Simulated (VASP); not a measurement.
# Li3Pb in VASP: single point with PBEsol

Aim: the single point of Li3Pb with PBEsol.

Everything below comes from runs of VASP 6.6.1. Logs are shortened: lines on timing, memory, paths and dates and some standing lists are left out, and cuts for length are marked.

## 1. The cell of the first run

The cell holds a slab with vacuum, 20 atoms: a = 4.678 Å, b = 6.616 Å, c = 24.356 Å, α = 90.00°, β = 90.00°, γ = 90.00°.

## 2. Single point, PBEsol

File INCAR:

```
SYSTEM = Li3Pb
PREC = Accurate
ENCUT = 520
EDIFF = 1E-7
ISMEAR = 0
SIGMA = 0.1
LREAL = Auto
LASPH = .TRUE.
NELM = 60
ALGO = Normal
ISIF = 2
LWAVE = .FALSE.
LCHARG = .FALSE.
LDIPOL = .TRUE.
IDIPOL = 3
DIPOL = 0.5 0.5 0.500
GGA = PS
NBANDS = 74
```

File KPOINTS:

```
regular mesh
0
G
  8 5 1
  0 0 0
```

File POSCAR:

```
Li3Pb
1.0
    4.6781213806      0.0000000000      0.0000000000
    0.0000000000      6.6158627029      0.0000000000
    0.0000000000      0.0000000000     24.3562427612
Li Pb
15 5
Direct
    0.5000000000      0.0000000000      0.3196925612
    0.0000000000      0.7291899322      0.3030128826
    0.0000000000      0.2708100678      0.3030128826
    0.0000000000      0.5000000000      0.4029194042
    0.5000000000      0.2462135696      0.4083274084
    0.5000000000      0.7537864304      0.4083274084
    0.5000000000      0.0000000000      0.5000000060
    0.0000000000      0.7553595341      0.5000000021
    0.0000000000      0.2446404659      0.5000000021
    0.0000000000      0.5000000000      0.5970805943
    0.5000000000      0.2462135613      0.5916725967
    0.5000000000      0.7537864387      0.5916725967
    0.5000000000      0.0000000000      0.6803074371
    0.0000000000      0.7291899329      0.6969871078
    0.0000000000      0.2708100671      0.6969871078
    0.5000000000      0.5000000000      0.3152477806
    0.0000000000      0.0000000000      0.3978765974
    0.5000000000      0.5000000000      0.5000000044
    0.0000000000      0.0000000000      0.6021234011
    0.5000000000      0.5000000000      0.6847522184
```

Potentials or basis: VASP PAW PBE potentials, release 64 (Li_sv, Pb_d).

Run with:

```bash
> cat potpaw_PBE.64/Li_sv/POTCAR potpaw_PBE.64/Pb_d/POTCAR > POTCAR
> mpirun -np 1 vasp_std > vasp.out
```

OUTCAR:

```text
SYSTEM = Li3Pb
   PREC = Accurate
   ENCUT = 520
   EDIFF = 1E-7
   ISMEAR = 0
   LREAL = Auto
   LASPH = .TRUE.
   NELM = 60
   ISIF = 2
   GGA = PS

 ion  position               nearest neighbor table
   1  0.500  0.000  0.320-  17 3.02  17 3.02  16 3.31  16 3.31
   2  0.000  0.729  0.303-  16 2.80  16 2.80  17 2.92
   3  0.000  0.271  0.303-  16 2.80  16 2.80  17 2.92
   4  0.000  0.500  0.403-  16 3.17  16 3.17  17 3.31  17 3.31  18 3.33  18 3.33
   5  0.500  0.246  0.408-  18 2.79  16 2.82  17 2.86  17 2.86
   6  0.500  0.754  0.408-  18 2.79  16 2.82  17 2.86  17 2.86
   7  0.500  0.000  0.500-  18 3.31  18 3.31
   8  0.000  0.755  0.500-  18 2.89  18 2.89  19 2.97  17 2.97
   9  0.000  0.245  0.500-  18 2.89  18 2.89  19 2.97  17 2.97
  10  0.000  0.500  0.597-  20 3.17  20 3.17  19 3.31  19 3.31  18 3.33  18 3.33
  11  0.500  0.246  0.592-  18 2.79  20 2.82  19 2.86  19 2.86
  12  0.500  0.754  0.592-  18 2.79  20 2.82  19 2.86  19 2.86
  13  0.500  0.000  0.680-  19 3.02  19 3.02  20 3.31  20 3.31
  14  0.000  0.729  0.697-  20 2.80  20 2.80  19 2.92
  15  0.000  0.271  0.697-  20 2.80  20 2.80  19 2.92
  16  0.500  0.500  0.315-   2 2.80   3 2.80   2 2.80   3 2.80   5 2.82   6 2.82   4 3.17   4 3.17
                             1 3.31   1 3.31
  17  0.000  0.000  0.398-   5 2.86   6 2.86   5 2.86   6 2.86   2 2.92   3 2.92   8 2.97   9 2.97
                             1 3.02   1 3.02   4 3.31   4 3.31
  18  0.500  0.500  0.500-  11 2.79  12 2.79   5 2.79   6 2.79   8 2.89   9 2.89   8 2.89   9 2.89
                             7 3.31   7 3.31  10 3.33  10 3.33   4 3.33   4 3.33
  19  0.000  0.000  0.602-  11 2.86  12 2.86  11 2.86  12 2.86  14 2.92  15 2.92   8 2.97   9 2.97
                            13 3.02  13 3.02  10 3.31  10 3.31
  20  0.500  0.500  0.685-  14 2.80  15 2.80  14 2.80  15 2.80  11 2.82  12 2.82  10 3.17  10 3.17
                            13 3.31  13 3.31

  LATTYP: Found a simple orthorhombic cell.
 ALAT       =     4.6781213806
 B/A-ratio  =     1.4142135624
 C/A-ratio  =     5.2064153064

  Lattice vectors:

 A1 = (   4.6781213806,   0.0000000000,   0.0000000000)
 A2 = (   0.0000000000,   6.6158627029,   0.0000000000)
 A3 = (   0.0000000000,   0.0000000000,  24.3562427612)

Analysis of symmetry for initial positions (statically):
=====================================================================
 Subroutine PRICEL returns:
 Original cell was already a primitive cell.

 Routine SETGRP: Setting up the symmetry group for a
 simple orthorhombic supercell.

[... 157 lines left out ...]
   EMIN   =  10.00;   EMAX   =-10.00  energy-range for DOS
   EFERMI =   0.00;   METHOD = LEGACY
   ISMEAR =     0;   SIGMA  =   0.10  broadening in eV -4-tet -1-fermi 0-gaus
   EFERMI_NEDOS =   21; number of points for ismear=-14 and -15
   IALGO  =     38    algorithm
   IMIX   =      4    mixing-type and parameters
     AMIX     =   0.40;   BMIX     =  1.00
     AMIX_MAG =   1.60;   BMIX_MAG =  1.00
  volume/ion in A,a.u.               =      37.69       254.35
  Fermi-wavevector in a.u.,A,eV,Ry     =   0.874751  1.653041 10.411044  0.765190
  Thomas-Fermi vector in A             =   1.994326
   LORBIT       =      0    0 simple, 1 ext, 2 COOP (PROOUT), +10 PAW based schemes
   GGA     = PS    functional components
   LHFCALC =     F    Hartree Fock is set to
   AEXX    =    0.0000 exact exchange contribution
   IVDW    =     0    specifies the selected vdW correction
   LEPSILON=     F    determine dielectric tensor
   LRPA    =     F    only Hartree local field effects (RPA)
 non-spin polarized calculation
 Gauss-broadening in eV      SIGMA  =   0.10
  energy-cutoff  :      520.00
  volume of cell :      753.82
 maximum number of plane-waves:     20346
 NGX is ok and might be reduce to    36
   NGX = 17   NGY = 25   NGZ = 91

 dipolmoment           0.000000      0.000000      0.000000 electrons x Angstroem

 number of electron     114.9999948 magnetization

 dipolmoment           0.000000      0.000000     -0.000000 electrons x Angstroem

 Free energy of the ion-electron system (eV)
  ---------------------------------------------------
  ext. energy  EPLUGINS =         0.00000000
  ---------------------------------------------------
  free energy    TOTEN  =       -53.82373237 eV

  energy without entropy =      -53.79401676  energy(sigma->0) =      -53.80887456

 E-fermi :  -0.0942     XC(G=0):  -4.9362

 val. band max:       -0.1020736359   @ k =   0.0000   0.4000   0.0000
 cond. band min:      -0.0576347632   @ k =   0.5000   0.4000   0.0000
 fundamental gap:      0.0444388727
 Fermi energy:        -0.0941557631

 k-point     1 :       0.0000    0.0000    0.0000
  band No.  band energies     occupation
      1     -46.1332      2.00000
      2     -46.1332      2.00000
      3     -46.1062      2.00000
      4     -45.9015      2.00000
      5     -45.9015      2.00000
      6     -45.8974      2.00000
[... 1069 lines left out ...]
     68       2.9154      0.00000
     69       2.9399      0.00000
 [bands above 69 left out]

------------------------ aborting loop because EDIFF is reached ----------------------------------------

 vacuum level on the upper side and lower side of the slab       (xc-potential included)        -0.116        -0.116

  FORCE on cell =-STRESS in cart. coord.  units (eV):
  Direction    XX          YY          ZZ          XY          YZ          ZX
  --------------------------------------------------------------------------------------
  -------------------------------------------------------------------------------------
  Total        0.7586208     -0.9864215     -0.2839384      0.0000000      0.0000000      0.0000000
  in kB        1.6123788     -2.0965483     -0.6034849      0.0000000      0.0000000      0.0000000
  external PRESSURE =      -0.3625514 kB  Pullay stress =       0.0000000 kB

 VOLUME and BASIS-vectors are now :
 -----------------------------------------------------------------------------
  energy-cutoff  :      520.00
  volume of cell :      753.82
      direct lattice vectors                 reciprocal lattice vectors
     4.678121381  0.000000000  0.000000000     0.213761020  0.000000000  0.000000000
     0.000000000  6.615862703  0.000000000     0.000000000  0.151151867  0.000000000
     0.000000000  0.000000000 24.356242761     0.000000000  0.000000000  0.041057236

 POSITION                                       TOTAL-FORCE (eV/Angst)
 -----------------------------------------------------------------------------------
      2.33906      0.00000      7.78651        -0.000000     -0.000000     -0.002658
      0.00000      4.82422      7.38026        -0.000000      0.003526     -0.002038
      0.00000      1.79164      7.38026        -0.000000     -0.003526     -0.002038
      0.00000      3.30793      9.81360        -0.000000     -0.000000     -0.001020
      2.33906      1.62892      9.94532        -0.000000      0.001542     -0.002130
      2.33906      4.98695      9.94532        -0.000000     -0.001542     -0.002130
[... 12 lines left out ...]
      0.00000      0.00000     14.66546        -0.000000     -0.000000      0.004638
      2.33906      3.30793     16.67799        -0.000000     -0.000000      0.005504
 -----------------------------------------------------------------------------------
    total drift:                                0.000000      0.000000     -0.000031

  FREE ENERGIE OF THE ION-ELECTRON SYSTEM (eV)
  ---------------------------------------------------
  free  energy   TOTEN  =       -53.8237323667 eV

  energy  without entropy=      -53.7940167613  energy(sigma->0) =      -53.80887456

 vacuum level on the upper side and lower side of the slab         3.573         3.573
```

OSZICAR:

```text
N       E                     dE             d eps       ncg     rms          rms(c)
DAV:   1     0.117090067982E+04    0.11709E+04   -0.50874E+04  2308   0.148E+03
DAV:   2     0.118231729356E+03   -0.10527E+04   -0.10179E+04  2276   0.442E+02
DAV:   3    -0.196952492017E+02   -0.13793E+03   -0.13556E+03  3104   0.176E+02
[... 15 lines left out ...]
DAV:  19    -0.538236982689E+02   -0.72704E-04   -0.76412E-06  2112   0.393E-03    0.854E-04
DAV:  20    -0.538237280297E+02   -0.29761E-04   -0.24963E-06  2006   0.252E-03    0.416E-04
DAV:  21    -0.538237315331E+02   -0.35034E-05   -0.34141E-07  2044   0.180E-03    0.178E-04
DAV:  22    -0.538237322713E+02   -0.73818E-06   -0.57958E-08  1782   0.109E-03    0.743E-05
DAV:  23    -0.538237323667E+02   -0.95441E-07   -0.13120E-08  1846   0.659E-04
   1 F= -.53823732E+02 E0= -.53808875E+02  d E =-.297156E-01
```

stdout:

```text
POSCAR found type information on POSCAR LiPb
 POSCAR found :  2 types and      20 ions
 scaLAPACK will be used
 -----------------------------------------------------------------------------
|                                                                             |
|                                                                             |
|     You enforced a specific xc type in the INCAR file but a different       |
|     I HOPE YOU KNOW WHAT YOU ARE DOING!                                     |
|                                                                             |
 -----------------------------------------------------------------------------

 LDA part: xc-table for (Slater+PW92), standard interpolation
 POSCAR, INCAR and KPOINTS ok, starting setup
 FFT: planning ... GRIDC
 FFT: planning ... GRID_SOFT
 FFT: planning ... GRID
 WAVECAR not read
 entering main loop
```

Run time: 17 min. Hardware: 1 thread of Intel Xeon 6975P-C (Granite Rapids), shared host; peak memory 0.97 GiB.

Results:

- Free energy: -53.8237 eV
- Largest force: 0.006 eV/Å
- Band gap on the k mesh: zero (an odd number of electrons rules out a gap without spin polarisation)

Forces in eV/Å, atoms in the order of the input:
```
Li   0.000  0.000 -0.003
Li   0.000  0.004 -0.002
Li   0.000 -0.004 -0.002
Li   0.000  0.000 -0.001
Li   0.000  0.002 -0.002
Li   0.000 -0.002 -0.002
Li   0.000  0.000  0.000
Li   0.000 -0.004  0.000
Li   0.000  0.004  0.000
Li   0.000  0.000  0.001
Li   0.000  0.002  0.002
Li   0.000 -0.002  0.002
Li   0.000  0.000  0.003
Li   0.000  0.004  0.002
Li   0.000 -0.004  0.002
Pb   0.000  0.000 -0.006
Pb   0.000  0.000 -0.005
Pb   0.000  0.000  0.000
Pb   0.000  0.000  0.005
Pb   0.000  0.000  0.006
```

Caveat: the cutoff is under 1.25 times the usual one of these potentials, so pressure, stress and relaxed cells hold a basis-set (Pulay) error; the PAW data sets were made with another functional, which shifts forces and pressure a little; spin-orbit coupling is left out, which moves the levels of the heavy elements.

The gap in the log of VASP goes by the Fermi energy; the results here count the filled bands.